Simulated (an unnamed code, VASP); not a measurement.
# Cross-check of SiO2 (Quartz) between VASP and the unnamed code

Wanted: the spread between two codes on one cell, functional and k mesh. The cell is taken from a series of runs on this material, whose earlier steps may have relaxed, scaled, displaced or heated it; both programs get it as it stands.

Method: plane waves, with VASP 6.6.1 beside it; PBE, in the unnamed code.

### 1. The starting structure

Symmetry: P3_121, No. 152, trigonal system. Conventional cell: a = 4.916 Å, b = 4.916 Å, c = 5.409 Å, α = 90.00°, β = 90.00°, γ = 120.00°. Nearest to Si lie 4 O at 1.61 Å. Nearest to O lie 2 Si at 1.61 Å. Farther neighbours and most contacts between anions are not listed.

Coordinates:

```xyz
9
Lattice="4.9158 0.0000 0.0000 -2.4579 4.2572 0.0000 0.0000 0.0000 5.4091" Properties=species:S:1:pos:R:3 pbc="T T T"
Si    2.6068    0.0000    1.8030
Si   -1.3034    2.2576    3.6061
Si    1.1545    1.9996    0.0000
O    -0.2994    1.7633    4.7654
O     1.0805    3.1163    1.1594
O    -0.7811    3.6348    2.9624
O     1.6768    0.6224    0.6437
O     2.1585    2.4939    4.2497
O     3.5384    1.1409    2.4467
```

### 2. VASP: single point, PBE

A single point takes one fixed geometry, so differences don't come from the geometry; what else differs is listed under the comparison.

Lines of VASP's logs that name or quote its potential files are left out.

INCAR reads:

```
SYSTEM = SiO2
PREC = Accurate
ENCUT = 520
EDIFF = 1E-06
NELM = 120
ISMEAR = 0
SIGMA = 0.01
LREAL = .FALSE.
ALGO = Normal
GGA = PE
NBANDS = 33
LORBIT = 11
LWAVE = .FALSE.
LCHARG = .FALSE.
ISIF = 2
LASPH = .TRUE.
GGA_COMPAT = .FALSE.
EFERMI = MIDGAP
KPAR = 2
```

POSCAR reads:

```
SiO2
1.0
    4.9158000000      0.0000000000      0.0000000000
   -2.4579000000      4.2572076799      0.0000000000
    0.0000000000      0.0000000000      5.4091000000
Si O
3 6
Direct
    0.5303000000      0.0000000000      0.3333333333
    0.0000000000      0.5303000000      0.6666666667
    0.4697000000      0.4697000000      0.0000000000
    0.1462000000      0.4142000000      0.8810000000
    0.5858000000      0.7320000000      0.2143333333
    0.2680000000      0.8538000000      0.5476666667
    0.4142000000      0.1462000000      0.1190000000
    0.7320000000      0.5858000000      0.7856666667
    0.8538000000      0.2680000000      0.4523333333
```

KPOINTS reads:

```
Automatic mesh
0
Gamma
6 6 4
0 0 0
```

PAW data sets: Si and O (PBE family, release 64).

Command:

```bash
> mpirun -np 2 vasp_std
```

Numbers of over 12 decimals in the logs are rounded to 6 here.

Output:

```text
[banner, memory and clock lines left out]
running    2 mpi-ranks, on    1 nodes
 distrk:  each k-point on    1 cores,    2 groups
 distr:  one band on    1 cores,    1 groups

 POSCAR found type information on POSCAR SiO
 POSCAR found :  2 types and       9 ions
 LDA part: xc-table for (Slater+PW92), standard interpolation
 POSCAR, INCAR and KPOINTS ok, starting setup
 FFT: planning ... GRIDC
 FFT: planning ... GRID_SOFT
 FFT: planning ... GRID
 WAVECAR not read
 entering main loop
       N       E                     dE             d eps       ncg     rms          rms(c)
DAV:   1     0.284065325081E+03    0.28407E+03   -0.25459E+04  1592   0.134E+03
DAV:   2    -0.621179005537E+02   -0.34618E+03   -0.33269E+03  2047   0.311E+02
DAV:   3    -0.803973360539E+02   -0.18279E+02   -0.18200E+02  2000   0.758E+01
DAV:   4    -0.805984054034E+02   -0.20107E+00   -0.20086E+00  2008   0.892E+00
DAV:   5    -0.806014350663E+02   -0.30297E-02   -0.30289E-02  1983   0.108E+00    0.257E+01
DAV:   6    -0.710032742896E+02    0.95982E+01   -0.36118E+01  1896   0.324E+01    0.122E+01
DAV:   7    -0.710143109527E+02   -0.11037E-01   -0.10207E+00  1968   0.499E+00    0.446E+00
DAV:   8    -0.710150397663E+02   -0.72881E-03   -0.51723E-02  1952   0.170E+00    0.165E+00
DAV:   9    -0.710269255167E+02   -0.11886E-01   -0.25778E-02  1920   0.113E+00    0.332E-01
DAV:  10    -0.710285231971E+02   -0.15977E-02   -0.30433E-03  1936   0.301E-01    0.936E-02
DAV:  11    -0.710285017211E+02    0.21476E-04   -0.72911E-04  1976   0.161E-01    0.157E-02
DAV:  12    -0.710285107073E+02   -0.89862E-05   -0.22221E-05  1952   0.281E-02    0.121E-02
DAV:  13    -0.710285131559E+02   -0.24487E-05   -0.76727E-06  1944   0.155E-02    0.427E-03
DAV:  14    -0.710285136687E+02   -0.51273E-06   -0.54373E-07  1360   0.433E-03
   1 F= -.71028514E+02 E0= -.71028514E+02  d E =0.000000E+00
```

OUTCAR, selected parts (step 2):

```text
ion  position               nearest neighbor table
   1  0.530  0.000  0.333-   5 1.61   9 1.61   7 1.61   6 1.61   3 3.06   3 3.06   2 3.06   2 3.06

  LATTYP: Found a hexagonal cell.
 ALAT       =     4.9158000000
 C/A-ratio  =     1.1003498922

 Subroutine GETGRP returns: Found  6 space group operations
 (whereof  2 operations were pure point group operations)

The static configuration has the point symmetry C_2 .
 The point group associated with its full space group is D_3 .

 Found     24 irreducible k-points:

   k-points           NKPTS =     24   k-points in BZ     NKDIM =     24   number of bands    NBANDS=     33

   dimension x,y,z NGX =    40 NGY =   40 NGZ =   40
   dimension x,y,z NGXF=    80 NGYF=   80 NGZF=   80

   ENCUT  =  520.0 eV  38.22 Ry    6.18 a.u.   9.14  9.14 10.06*2*pi/ulx,y,z

   NELECT =      48.0000    total number of electrons

 k-points in reciprocal lattice and weights: Automatic mesh
   0.00000000  0.00000000  0.00000000       0.007
   0.16666667  0.00000000  0.00000000       0.042
   0.33333333 -0.00000000  0.00000000       0.042
   0.50000000  0.00000000  0.00000000       0.021
   0.16666667  0.16666667  0.00000000       0.042
   0.33333333  0.16666667  0.00000000       0.083
   0.33333333  0.33333333  0.00000000       0.014
   0.00000000  0.00000000  0.25000000       0.014
   0.16666667  0.00000000  0.25000000       0.042
[...]
0.33333333  0.16666667  0.50000000       0.083
   0.33333333  0.33333333  0.50000000       0.014

 average (electrostatic) potential at core
       1 -86.4122       2 -86.4122       3 -86.4122       4 -72.3906       5 -72.3906
       6 -72.3906       7 -72.3906       8 -72.3906       9 -72.3906

 E-fermi :   4.0895

 k-point     1 :       0.0000    0.0000    0.0000
  band No.  band energies     occupation
    ...
     20       0.0936      2.00000
     21       0.0936      2.00000
     22       0.4059      2.00000
     23       0.7740      2.00000
     24       0.7740      2.00000
     25       7.0883      0.00000
     26      10.3933      0.00000
     27      10.3933      0.00000
     28      10.8529      0.00000
     29      10.8529      0.00000
    ...

 k-point     2 :       0.1667    0.0000    0.0000
  band No.  band energies     occupation
    ...
     20       0.0337      2.00000
     21       0.0923      2.00000
     22       0.3064      2.00000
     23       0.8280      2.00000
     24       0.8642      2.00000
     25       7.5123      0.00000
     26      10.3720      0.00000
     27      10.4330      0.00000
     28      10.8898      0.00000
     29      11.0026      0.00000
    ...

 k-point     3 :       0.3333   -0.0000    0.0000
  band No.  band energies     occupation
    ...
     20      -0.0140      2.00000
     21       0.0669      2.00000
     22       0.2609      2.00000
     23       0.8452      2.00000
     24       0.9996      2.00000
     25       8.5145      0.00000
     26      10.4062      0.00000
     27      10.5262      0.00000
     28      11.0212      0.00000
     29      11.3715      0.00000
    ...

  Total        5.1343347      5.1343347      5.2050935      0.0000000     -0.0000000      0.0000000
  in kB       72.6692550     72.6692550     73.6707459      0.0000000     -0.0000000      0.0000000
  external PRESSURE =      73.0030853 kB  Pullay stress =       0.0000000 kB

  energy-cutoff  :      520.00
  volume of cell :      113.20
      direct lattice vectors                 reciprocal lattice vectors
     4.915800000  0.000000000  0.000000000     0.203425689  0.117447876  0.000000000
    -2.457900000  4.257207680  0.000000000     0.000000000  0.234895752  0.000000000
     0.000000000  0.000000000  5.409100000     0.000000000  0.000000000  0.184873639

 POSITION                                       TOTAL-FORCE (eV/Angst)
 -----------------------------------------------------------------------------------
      2.60685      0.00000      1.80303        -0.006183     -0.000000     -0.000000
     -1.30342      2.25760      3.60607         0.003092     -0.005355     -0.000000
      1.15448      1.99961      0.00000         0.003092      0.005355     -0.000000
     -0.29937      1.76334      4.76542        -0.157788     -0.302973      0.175299
      1.08049      3.11628      1.15935         0.341277      0.014838      0.175299
     -0.78112      3.63480      2.96238        -0.183489      0.288135      0.175299
      1.67678      0.62240      0.64368        -0.183489     -0.288135     -0.175299
      2.15853      2.49387      4.24975        -0.157788      0.302973     -0.175299
      3.53839      1.14093      2.44672         0.341277     -0.014838     -0.175299
 -----------------------------------------------------------------------------------
    total drift:                               -0.000002     -0.000004     -0.000000

  FREE ENERGIE OF THE ION-ELECTRON SYSTEM (eV)
  ---------------------------------------------------
  free  energy   TOTEN  =       -71.0285136687 eV

  energy  without entropy=      -71.0285136687  energy(sigma->0) =      -71.02851367

 total charge
# of ion       s       p       d       tot
------------------------------------------
    1        0.649   1.017   0.000   1.666
    2        0.649   1.017   0.000   1.666
    3        0.649   1.017   0.000   1.666
    4        1.551   3.711   0.000   5.261
    5        1.551   3.711   0.000   5.261
    6        1.551   3.711   0.000   5.261
    7        1.551   3.711   0.000   5.261
    8        1.551   3.711   0.000   5.261
    9        1.551   3.711   0.000   5.261
--------------------------------------------------
tot         11.252  25.314   0.000  36.566

[... 3 further parts left out ...]
```

The run ends at a pressure of 7.30 GPa, with forces up to 0.38 eV/Å.

### 3. The unnamed code: single point, PBE

The unnamed code runs on its default PAW (the set named soft_2) files.

The same cell, functional and mesh now go to the unnamed code, which takes its cutoff from its data sets.

input.yaml reads:

```yaml
crystal:
  lattice:
    - [4.9158, 0.0, 0.0]
    - [-2.4579, 4.2572076799, 0.0]
    - [0.0, 0.0, 5.4091]
  atoms:
    - { symbol: Si, position: [0.5303, 0.0, 0.3333333333] }
    - { symbol: Si, position: [0.0, 0.5303, 0.6666666667] }
    - { symbol: Si, position: [0.4697, 0.4697, 0.0] }
    - { symbol: O, position: [0.1462, 0.4142, 0.881] }
    - { symbol: O, position: [0.5858, 0.732, 0.2143333333] }
    - { symbol: O, position: [0.268, 0.8538, 0.5476666667] }
    - { symbol: O, position: [0.4142, 0.1462, 0.119] }
    - { symbol: O, position: [0.732, 0.5858, 0.7856666667] }
    - { symbol: O, position: [0.8538, 0.268, 0.4523333333] }
kpoints:
  mp_grid: { grid: [6, 6, 4] }
hamiltonian:
  xc: pbe
scf:
  occupations: { method: fixed }
  n_extra_bands: 77
output:
  optics: { e_range: [0, 25], de: 0.1, sigma: 0.2 }
```

Command:

```bash
> dft run input.yaml --threads 3 --pin off --max-ram 92160MiB --backend cuda --events-out ev --progress --plain --runs-dir out --devices 1 --max-vram 13GiB
```

Output:

```text
scf.n_extra_bands = 77 over 24 filled bands (N_el = 48.0): the run solves 101 bands
GPUs: using 1 of 1 available (devices: 1).
Engine: dft, x86_64-unknown-linux-gnu
Pseudopotentials: kind: paw
Pseudopotential: Si, paw, valence charge 4, recommended cutoff 420 eV (normal), Si.paw
Pseudopotential: O, paw, valence charge 6, recommended cutoff 420 eV (normal), O.paw
Functional definition: PBE
  parameter kappa = 0.804
  parameter beta = 0.066725
  exchange = pbe_x(kappa = kappa, mu = beta*pi^2/3)
  correlation = pbe_c(beta = beta)
device memory: the entry about to start is reckoned to put 5.4 GiB on a device that reports 24.3 GiB free (of which the cap on the GPU budget leaves the run 13.0 GiB)
GPU FFT provider: cuFFT
GPU libraries: cuBLAS 13.8.2, cuFFT 12.4.0, cuSOLVER 12.3.4
Crystal: 9 atoms, lattice volume = 113.199 Å³
Basis set: ecut = 420 eV, 2209 PW (Γ)
Bands: 101, of which v1, the nominal top of the filled ones, is band 24 counted from 1 (23 counted from 0)
Symmetry: 6 space group operations
Space group: P3121 (ITA 152), of the structure as read, at distance tolerance 4.8e-5 Å
k-points: 24 of 144 (time reversal used)
Non-local potential: Si, projectors of the file, l = 0: 2, l = 1: 2, l = 2: 2
Non-local potential: O, projectors of the file, l = 0: 2, l = 1: 2, l = 2: 1
PAW form: soft (Blöchl's): semilocal exchange-correlation on the pseudo side does not see the compensation charge
PAW one-centre angular grid: Si, 110 points (default); XC on 64 Gauss nodes
PAW one-centre angular grid: O, 110 points (default); XC on 64 Gauss nodes
Initial density: superposition of atomic densities (neutral atoms: chi_scale 0, normalization atom), corrected by the library's trained network
Initial wavefunctions: pseudopotential atomic-orbital guess
GPU buffer pool allocated for 51840 grid points (all kernels)
GPU transforms: local potential and band sums: pruned to the plane-wave sphere, on 36×36×40
Functional: x = pbe(κ = 0.804, μ = 0.219515), c = pbe(β = 0.066725)
SCF iter   1: F=—  HF=-5322.117435 eV  |F-HF|=—  |Δ(HF+E_count)|=         —  Δρ=1.24e-3  dr2=8.89e-4  ethr=1.77e-3  ⟨swp⟩=4.8  Hψ=8930  notcnv=0  defer=1790
preconditioner: auto → Resta (q_TF=auto, 2.365 Å⁻¹)  ε∞=1.5  [insulator: Δε(μ)=5.992 eV  Ē_g=32.744 eV  n_scr=22 (ndim 8)  ℏωp=24.2 eV  f_vac=0.113  ε∞_Penn≈1.5]
SCF iter   2: F=—  HF=-5322.119630 eV  |F-HF|=—  |Δ(HF+E_count)|=   2.19e-3  Δρ=5.37e-4  dr2=8.52e-5  ethr=1.85e-6  ⟨swp⟩=2.0  Hψ=3396  notcnv=0  defer=1798
SCF iter   3: F=—  HF=-5322.120212 eV  |F-HF|=—  |Δ(HF+E_count)|=   5.82e-4  Δρ=1.82e-4  dr2=1.11e-5  ethr=1.78e-7  ⟨swp⟩=2.0  Hψ=1227  notcnv=0  defer=1796
SCF iter   4: F=—  HF=-5322.120175 eV  |F-HF|=—  |Δ(HF+E_count)|=   3.65e-5  Δρ=2.24e-5  dr2=3.13e-7  ethr=2.31e-8  ⟨swp⟩=2.0  Hψ=1311  notcnv=0  defer=1711
SCF iter   5: F=—  HF=-5322.120281 eV  |F-HF|=—  |Δ(HF+E_count)|=   1.06e-4  Δρ=1.27e-5  dr2=1.31e-7  ethr=6.52e-10  ⟨swp⟩=2.0  Hψ=1308  notcnv=0  defer=1691
SCF iter   6: F=—  HF=-5322.120281 eV  |F-HF|=—  |Δ(HF+E_count)|=   5.67e-9  Δρ=1.33e-6  dr2=1.50e-9  ethr=2.72e-10  ⟨swp⟩=2.0  Hψ=1169  notcnv=0  defer=1691
SCF iter   7: F=—  HF=-5322.120281 eV  |F-HF|=—  |Δ(HF+E_count)|=   4.68e-9  Δρ=2.50e-7  dr2=5.20e-11  ethr=3.13e-12  ⟨swp⟩=2.0  Hψ=1271  notcnv=0  defer=1691
SCF iter   8: F=-5322.120281 eV  HF=-5322.120281 eV  |F-HF|=9.09e-13  |Δ(HF+E_count)|=  2.41e-10  Δρ=4.40e-8  dr2=1.53e-12  ethr=1.00e-12  ⟨swp⟩=13.6  Hψ=19105  notcnv=0
SCF 1 converged in 8 iterations: F = -5322.120281 eV  dr2 = 1.53e-12
  greatest PAW one-centre occupation: 0.863 electrons in one spin orbital (limit 2), on the O atom at site 5 (counted from 0), in its partial waves of l = 0
device memory: the entry about to start is reckoned to put 0.1 GiB on a device that reports 28.3 GiB free (of which the cap on the GPU budget leaves the run 13.0 GiB)
Optics k sum: 0 of 24 k-points
Optics k sum: 2 of 24 k-points
[...]
Optics k sum: 24 of 24 k-points
device memory: the entry about to start is reckoned to put 0.1 GiB on a device that reports 41.7 GiB free (of which the cap on the GPU budget leaves the run 13.0 GiB)
SCF converged after 8 iterations
Free energy (F): -5322.120281 eV
Harris-Foulkes:  -5322.120281 eV  (|F-HF|=9.09e-13)
Internal energy: -5322.120281 eV  (E = F + TS)
E sigma→0 (E₀):  -5322.120281 eV
Fermi energy:    2.534943 eV
--- Per-component energies (eV) ---
  E_band       = -205.712692
  E_kinetic    = 1211.149212
  E_local      = -2960.024208  (includes V_loc(G=0)·N_el)
  E_nonlocal   = 361.564038
  E_hartree    = 1062.313979
  E_xc         = -613.780571
  E_vxc        = -712.560500  (∫ρ·V_xc dr)
  E_paw        = -2494.383487  (= ΣΔE_a)
  E_vpaw       = -230.484877  (= ΣTr[D̂ρ^β])
  E_aug_tail   = 0.015658  (compensation charges beyond the density's cutoff)
  E_ewald      = -1888.974903
  E_smearing   = -0.000000  (= −TS)
  E_closure    = -0.000000  (closes the sum)
  Σ components = -5322.120281   (vs F -5322.120281, Δ=0.00e0)
--- Band table (eV; the first three rows and the last of 24) ---
  k-point 0: bands = [... 20 lower, 1.5355, 1.8491, 2.2214, 2.2214, 8.5304, 11.8538, 11.8538, 12.3090, ... 73 higher]
  k-point 1: bands = [... 20 lower, 1.4657, 2.0012, 2.3105, 2.4404, 9.1286, 11.6806, 11.7918, 11.8116, ... 73 higher]
  k-point 2: bands = [... 20 lower, 1.3346, 2.3207, 2.3207, 2.4441, 10.4816, 10.4816, 11.5997, 12.2849, ... 73 higher]
  k-point 23: bands = [... 20 lower, 1.5978, 1.7710, 1.9498, 1.9498, 11.5467, 12.3426, 12.3426, 12.6359, ... 73 higher]
```

Elapsed: 49 s, on 1 × NVIDIA H100 80GB HBM3 (shared by up to 6 runs) with 3 threads of AMD EPYC 7R13 (Zen 3), shared host; peak memory 1.6 GiB.

### 4. Comparison

Known differences besides the potentials themselves: fixed occupations in the unnamed code, narrow Gaussian smearing in VASP; the cutoff is 420 eV in the unnamed code and 520 eV in VASP. Total energies have different zeros and are not compared.

Both answers:

```csv
quantity,unnamed code,VASP,difference
gap on the k mesh (eV),5.995,5.998,-0.002
```

A gap on the mesh is an upper bound, since the band edges may lie between its points.

### 5. Outcome

```
difference in gap on the k mesh (single point, PBE) : -0.0022 eV
```

What this shows: The difference in gap on the k mesh is -0.0022 eV (single point, PBE), within the 0.08 eV picked in this series as the mark of a large difference. Such differences can come from data sets, numerical settings and the points named under the comparisons, not from the functional's error against experiment.

[Lines on the potential files, build, host, timing and source positions are cut from VASP's logs without a mark.]

[Logs are printed without paths, hosts, clocks, repeated set-up lines and the standing remarks that a program may print on its own settings, such as how far it seeks lower states.]

[Hosts, paths, dates, database ids (printed as entryN), source tags and the programs' standing remarks are cut or masked in the printed files.]

[VASP runs that did not converge can be left out without a line of their own.]
